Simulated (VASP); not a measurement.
# ScCuO2 (P6_3/mmc) in VASP: single point with PBE+U

Aim: the single point of ScCuO2 with PBE+U.

All numbers are computed with VASP 6.6.1; they aren't measurements. Logs are shortened: lines on timing, memory, paths and dates and some standing lists are left out, and cuts for length are marked.

**1. The structure**

It takes space group P6_3/mmc (No. 194, hexagonal). Conventional cell: a = 3.238 Å, b = 3.238 Å, c = 11.533 Å, α = 90.00°, β = 90.00°, γ = 120.00°. Sc (site symmetry -3m) is surrounded by 6 O at 2.13 Å. Cu (site symmetry -6m2) has 2 O at 1.86 Å as nearest neighbours. O (site symmetry 3m) is surrounded by 1 Cu at 1.86 Å and 3 Sc at 2.13 Å.

**2. Single point, PBE+U**

INCAR reads:

```
  PREC = Accurate
  ENCUT = 520
  EDIFF = 1E-7
  ISMEAR = 0
  SIGMA = 0.02
  LREAL = F
  LASPH = T
  NELM = 150
  ALGO = Fast
  ISIF = 2
  LWAVE = F
  LCHARG = F
  LMAXMIX = 4
  LDAU = T
  LDAUTYPE = 2
  LDAUL = -1 2 -1
  LDAUU = 0 4 0
  LDAUJ = 0 0 0
  LDAUPRINT = 1
  GGA = PE
  NBANDS = 44
```

KPOINTS reads:

```
regular mesh
0
Gamma
  9 9 2
```

POSCAR reads:

```
ScCuO2
1.0
    3.2378557372      0.0000000000      0.0000000000
   -1.6189278686      2.8040653222      0.0000000000
    0.0000000000      0.0000000000     11.5330742460
Sc Cu O
2 2 4
Direct
    0.0000000000      0.0000000000      0.5000000000
    0.0000000000      0.0000000000      0.0000000000
    0.3333333333      0.6666666667      0.2500000000
    0.6666666667      0.3333333333      0.7500000000
    0.3333333333      0.6666666667      0.0884519661
    0.6666666667      0.3333333333      0.5884519661
    0.3333333333      0.6666666667      0.4115480339
    0.6666666667      0.3333333333      0.9115480339
```

Potentials or basis: VASP PAW PBE potentials, release 64 (Sc_sv, Cu, O).

Started as:

```sh
$ cat potpaw_PBE.64/Sc_sv/POTCAR potpaw_PBE.64/Cu/POTCAR potpaw_PBE.64/O/POTCAR > POTCAR
$ mpirun -np 1 vasp_std > vasp.out
```

OUTCAR:

```text
PREC = Accurate
   ENCUT = 520
   EDIFF = 1E-7
   ISMEAR = 0
   LREAL = F
   LASPH = T
   NELM = 150
   ISIF = 2
   GGA = PE

 ion  position               nearest neighbor table
   1  0.000  0.000  0.500-   6 2.13   7 2.13   7 2.13   6 2.13   6 2.13   7 2.13
   2  0.000  0.000  0.000-   5 2.13   8 2.13   5 2.13   8 2.13   8 2.13   5 2.13
   3  0.333  0.667  0.250-   5 1.86   7 1.86
   4  0.667  0.333  0.750-   6 1.86   8 1.86
   5  0.333  0.667  0.088-   3 1.86   2 2.13   2 2.13   2 2.13
   6  0.667  0.333  0.588-   4 1.86   1 2.13   1 2.13   1 2.13
   7  0.333  0.667  0.412-   3 1.86   1 2.13   1 2.13   1 2.13
   8  0.667  0.333  0.912-   4 1.86   2 2.13   2 2.13   2 2.13

  LATTYP: Found a hexagonal cell.
 ALAT       =     3.2378557372
 C/A-ratio  =     3.5619481478

  Lattice vectors:

 A1 = (   3.2378557372,   0.0000000000,   0.0000000000)
 A2 = (  -1.6189278686,   2.8040653222,   0.0000000000)
 A3 = (   0.0000000000,   0.0000000000,  11.5330742460)

Analysis of symmetry for initial positions (statically):
=====================================================================
 Subroutine PRICEL returns:
 Original cell was already a primitive cell.

 Routine SETGRP: Setting up the symmetry group for a
 hexagonal supercell.

 Subroutine GETGRP returns: Found 24 space group operations
 (whereof 12 operations were pure point group operations)
 out of a pool of 24 trial point group operations.

The static configuration has the point symmetry D_3d.
 The point group associated with its full space group is D_6h.

Analysis of symmetry for dynamics (positions and initial velocities):
=====================================================================
 Subroutine PRICEL returns:
 Original cell was already a primitive cell.

 Routine SETGRP: Setting up the symmetry group for a
 hexagonal supercell.

 Subroutine GETGRP returns: Found 24 space group operations
 (whereof 12 operations were pure point group operations)
 out of a pool of 24 trial point group operations.

The dynamic configuration has the point symmetry D_3d.
 The point group associated with its full space group is D_6h.

 Subroutine INISYM returns: Found 24 space group operations
 (whereof 12 operations are pure point group operations),
 and found     1 'primitive' translations

----------------------------------------------------------------------------------------

                                     Primitive cell

  volume of cell :     104.7106

  direct lattice vectors                    reciprocal lattice vectors
     3.237855737  0.000000000  0.000000000     0.308846373  0.178312536  0.000000000
    -1.618927869  2.804065322  0.000000000     0.000000000  0.356625073  0.000000000
     0.000000000  0.000000000 11.533074246     0.000000000  0.000000000  0.086707150

  length of vectors
     3.237855737  3.237855737 11.533074246     0.356625073  0.356625073  0.086707150

  position of ions in fractional coordinates (direct lattice)
     0.000000000  0.000000000  0.500000000
     0.000000000  0.000000000  0.000000000
     0.333333333  0.666666667  0.250000000
     0.666666667  0.333333333  0.750000000
     0.333333333  0.666666667  0.088451966
     0.666666667  0.333333333  0.588451966
[... 119 lines left out ...]
 non-spin polarized calculation
 RMM-DIIS sequential band-by-band and
 Gauss-broadening in eV      SIGMA  =   0.02
  energy-cutoff  :      520.00
  volume of cell :      104.71
 maximum number of plane-waves:      2886
   NGX = 13   NGY = 13   NGZ = 43

atom =   3  type =  2  l = 2

 onsite density matrix

spin component  1

  0.9508 -0.0000 -0.0000 -0.0000  0.0000
 -0.0000  0.9674  0.0000  0.0000  0.0000
 -0.0000  0.0000  0.8537  0.0000 -0.0000
 -0.0000  0.0000  0.0000  0.9674  0.0000
  0.0000  0.0000 -0.0000  0.0000  0.9508

spin component  2

  0.9508 -0.0000 -0.0000 -0.0000  0.0000
 -0.0000  0.9674  0.0000  0.0000  0.0000
 -0.0000  0.0000  0.8537  0.0000 -0.0000
 -0.0000  0.0000  0.0000  0.9674  0.0000
  0.0000  0.0000 -0.0000  0.0000  0.9508

 occupancies and eigenvectors

  o =  0.8537  v =  0.0000  0.0000 -1.0000  0.0000 -0.0000  0.0000  0.0000  0.0000  0.0000  0.0000      0.0000  0.0000  0.0000  0.0000  0.0000  0.0000  0.0000  0.0000  0.0000  0.0000
  o =  0.8537  v =  0.0000  0.0000  0.0000  0.0000  0.0000  0.0000  0.0000 -1.0000  0.0000 -0.0000      0.0000  0.0000  0.0000  0.0000  0.0000  0.0000  0.0000  0.0000  0.0000  0.0000
  o =  0.9508  v =  1.0000  0.0000  0.0000  0.0000  0.0000  0.0000  0.0000  0.0000  0.0000  0.0000      0.0000  0.0000  0.0000  0.0000  0.0000  0.0000  0.0000  0.0000  0.0000  0.0000
  o =  0.9508  v =  0.0000  0.0000  0.0000  0.0000  0.0000  1.0000  0.0000  0.0000  0.0000  0.0000      0.0000  0.0000  0.0000  0.0000  0.0000  0.0000  0.0000  0.0000  0.0000  0.0000
  o =  0.9508  v =  0.0000  0.0000  0.0000  0.0000  0.0000  0.0000  0.0000 -0.0000  0.0000  1.0000      0.0000  0.0000  0.0000  0.0000  0.0000  0.0000  0.0000  0.0000  0.0000  0.0000
  o =  0.9508  v =  0.0000  0.0000 -0.0000  0.0000  1.0000  0.0000  0.0000  0.0000  0.0000  0.0000      0.0000  0.0000  0.0000  0.0000  0.0000  0.0000  0.0000  0.0000  0.0000  0.0000
  o =  0.9674  v =  0.0000 -1.0000 -0.0000 -0.0000  0.0000  0.0000  0.0000  0.0000  0.0000  0.0000      0.0000  0.0000  0.0000  0.0000  0.0000  0.0000  0.0000  0.0000  0.0000  0.0000
  o =  0.9674  v =  0.0000  0.0000  0.0000  0.0000  0.0000  0.0000 -1.0000 -0.0000 -0.0000  0.0000      0.0000  0.0000  0.0000  0.0000  0.0000  0.0000  0.0000  0.0000  0.0000  0.0000
  o =  0.9674  v =  0.0000  0.0000  0.0000  0.0000  0.0000  0.0000 -0.0000  0.0000  1.0000 -0.0000      0.0000  0.0000  0.0000  0.0000  0.0000  0.0000  0.0000  0.0000  0.0000  0.0000
  o =  0.9674  v =  0.0000 -0.0000  0.0000  1.0000 -0.0000  0.0000  0.0000  0.0000  0.0000  0.0000      0.0000  0.0000  0.0000  0.0000  0.0000  0.0000  0.0000  0.0000  0.0000  0.0000

atom =   4  type =  2  l = 2

 onsite density matrix

spin component  1

  0.9508 -0.0000 -0.0000  0.0000  0.0000
 -0.0000  0.9674 -0.0000  0.0000  0.0000
 -0.0000 -0.0000  0.8537  0.0000 -0.0000
  0.0000  0.0000  0.0000  0.9674  0.0000
  0.0000  0.0000 -0.0000  0.0000  0.9508

spin component  2

  0.9508 -0.0000 -0.0000  0.0000  0.0000
 -0.0000  0.9674 -0.0000  0.0000  0.0000
 -0.0000 -0.0000  0.8537  0.0000 -0.0000
  0.0000  0.0000  0.0000  0.9674  0.0000
  0.0000  0.0000 -0.0000  0.0000  0.9508

 occupancies and eigenvectors

  o =  0.8537  v =  0.0000 -0.0000 -1.0000 -0.0000 -0.0000  0.0000  0.0000  0.0000  0.0000  0.0000      0.0000  0.0000  0.0000  0.0000  0.0000  0.0000  0.0000  0.0000  0.0000  0.0000
  o =  0.8537  v =  0.0000  0.0000  0.0000  0.0000  0.0000  0.0000 -0.0000 -1.0000 -0.0000 -0.0000      0.0000  0.0000  0.0000  0.0000  0.0000  0.0000  0.0000  0.0000  0.0000  0.0000
  o =  0.9508  v =  0.0000  0.0000  0.0000  0.0000  0.0000  0.0000 -0.0000 -0.0000 -0.0000  1.0000      0.0000  0.0000  0.0000  0.0000  0.0000  0.0000  0.0000  0.0000  0.0000  0.0000
  o =  0.9508  v =  0.0000 -0.0000 -0.0000 -0.0000  1.0000  0.0000  0.0000  0.0000  0.0000  0.0000      0.0000  0.0000  0.0000  0.0000  0.0000  0.0000  0.0000  0.0000  0.0000  0.0000
  o =  0.9508  v =  0.0000  0.0000  0.0000  0.0000  0.0000  1.0000  0.0000  0.0000  0.0000  0.0000      0.0000  0.0000  0.0000  0.0000  0.0000  0.0000  0.0000  0.0000  0.0000  0.0000
  o =  0.9508  v =  1.0000  0.0000  0.0000  0.0000  0.0000  0.0000  0.0000  0.0000  0.0000  0.0000      0.0000  0.0000  0.0000  0.0000  0.0000  0.0000  0.0000  0.0000  0.0000  0.0000
  o =  0.9674  v =  0.0000 -1.0000  0.0000  0.0000 -0.0000  0.0000  0.0000  0.0000  0.0000  0.0000      0.0000  0.0000  0.0000  0.0000  0.0000  0.0000  0.0000  0.0000  0.0000  0.0000
  o =  0.9674  v =  0.0000  0.0000  0.0000  0.0000  0.0000  0.0000 -1.0000  0.0000  0.0000 -0.0000      0.0000  0.0000  0.0000  0.0000  0.0000  0.0000  0.0000  0.0000  0.0000  0.0000
  o =  0.9674  v =  0.0000  0.0000  0.0000  0.0000  0.0000  0.0000  0.0000  0.0000  1.0000 -0.0000      0.0000  0.0000  0.0000  0.0000  0.0000  0.0000  0.0000  0.0000  0.0000  0.0000
  o =  0.9674  v =  0.0000  0.0000  0.0000  1.0000 -0.0000  0.0000  0.0000  0.0000  0.0000  0.0000      0.0000  0.0000  0.0000  0.0000  0.0000  0.0000  0.0000  0.0000  0.0000  0.0000

 number of electron      68.0000018 magnetization

 Free energy of the ion-electron system (eV)
  ---------------------------------------------------
  ext. energy  EPLUGINS =         0.00000000
  ---------------------------------------------------
  free energy    TOTEN  =       -56.31232980 eV

  energy without entropy =      -56.31232980  energy(sigma->0) =      -56.31232980

 E-fermi :   3.1779     XC(G=0): -10.5545

 val. band max:        3.0508696863   @ k =   0.3333   0.3333   0.5000
 cond. band min:       5.7030607400   @ k =   0.0000   0.0000   0.0000
 fundamental gap:      2.6521910537
 Fermi energy:         3.1779113279

 k-point     1 :       0.0000    0.0000    0.0000
  band No.  band energies     occupation
      1     -45.3243      2.00000
      2     -45.3243      2.00000
      3     -24.1085      2.00000
      4     -24.1065      2.00000
      5     -23.7554      2.00000
      6     -23.7554      2.00000
[... 1117 lines left out ...]
     43       9.2398      0.00000
     44       9.3642      0.00000

------------------------ aborting loop because EDIFF is reached ----------------------------------------

  FORCE on cell =-STRESS in cart. coord.  units (eV):
  Direction    XX          YY          ZZ          XY          YZ          ZX
  --------------------------------------------------------------------------------------
  -------------------------------------------------------------------------------------
  Total        0.6386029      0.6386029     -1.8979825      0.0000000      0.0000000     -0.0000000
  in kB        9.7712638      9.7712638    -29.0410336      0.0000000      0.0000000     -0.0000000
  external PRESSURE =      -3.1661686 kB  Pullay stress =       0.0000000 kB

 VOLUME and BASIS-vectors are now :
 -----------------------------------------------------------------------------
  energy-cutoff  :      520.00
  volume of cell :      104.71
      direct lattice vectors                 reciprocal lattice vectors
     3.237855737  0.000000000  0.000000000     0.308846373  0.178312536  0.000000000
    -1.618927869  2.804065322  0.000000000     0.000000000  0.356625073  0.000000000
     0.000000000  0.000000000 11.533074246     0.000000000  0.000000000  0.086707150

 POSITION                                       TOTAL-FORCE (eV/Angst)
 -----------------------------------------------------------------------------------
      0.00000      0.00000      5.76654         0.000000      0.000000      0.000000
      0.00000      0.00000      0.00000         0.000000      0.000000      0.000000
     -0.00000      1.86938      2.88327         0.000000     -0.000000      0.000000
      1.61893      0.93469      8.64981        -0.000000      0.000000      0.000000
     -0.00000      1.86938      1.02012         0.000000     -0.000000      0.404640
      1.61893      0.93469      6.78666        -0.000000     -0.000000      0.404640
     -0.00000      1.86938      4.74641         0.000000      0.000000     -0.404640
      1.61893      0.93469     10.51295        -0.000000      0.000000     -0.404640
 -----------------------------------------------------------------------------------
    total drift:                               -0.000000      0.000000      0.000000

  FREE ENERGIE OF THE ION-ELECTRON SYSTEM (eV)
  ---------------------------------------------------
  free  energy   TOTEN  =       -56.3123298001 eV

  energy  without entropy=      -56.3123298001  energy(sigma->0) =      -56.31232980
```

Wall time 2.3 min (1 thread of Intel Xeon Platinum 8488C (Sapphire Rapids), shared host); peak memory 0.27 GiB.

Results:

```yaml
Free_energy: -56.3123 eV
Pressure: -0.3 GPa
Largest_force: 0.405 eV/Å
Band_gap_on_the_k_mesh: 2.65 eV, indirect (least direct gap 2.94 eV)
```

Forces in eV/Å, atoms in the order of the input:
```
Sc   0.000  0.000  0.000
Sc   0.000  0.000  0.000
Cu   0.000  0.000  0.000
Cu   0.000  0.000  0.000
O    0.000  0.000  0.405
O    0.000  0.000  0.405
O    0.000  0.000 -0.405
O    0.000  0.000 -0.405
```

Eigenvalues of the final occupation matrices:
```tsv
site	spin	trace	eigenvalues
site 3 d	1	4.69	0.85 0.95 0.95 0.97 0.97
site 3 d	2	4.69	0.85 0.95 0.95 0.97 0.97
site 4 d	1	4.69	0.85 0.95 0.95 0.97 0.97
site 4 d	2	4.69	0.85 0.95 0.95 0.97 0.97
```

Caveat: an odd mesh through Γ misses points on the zone boundary, where band edges often lie.
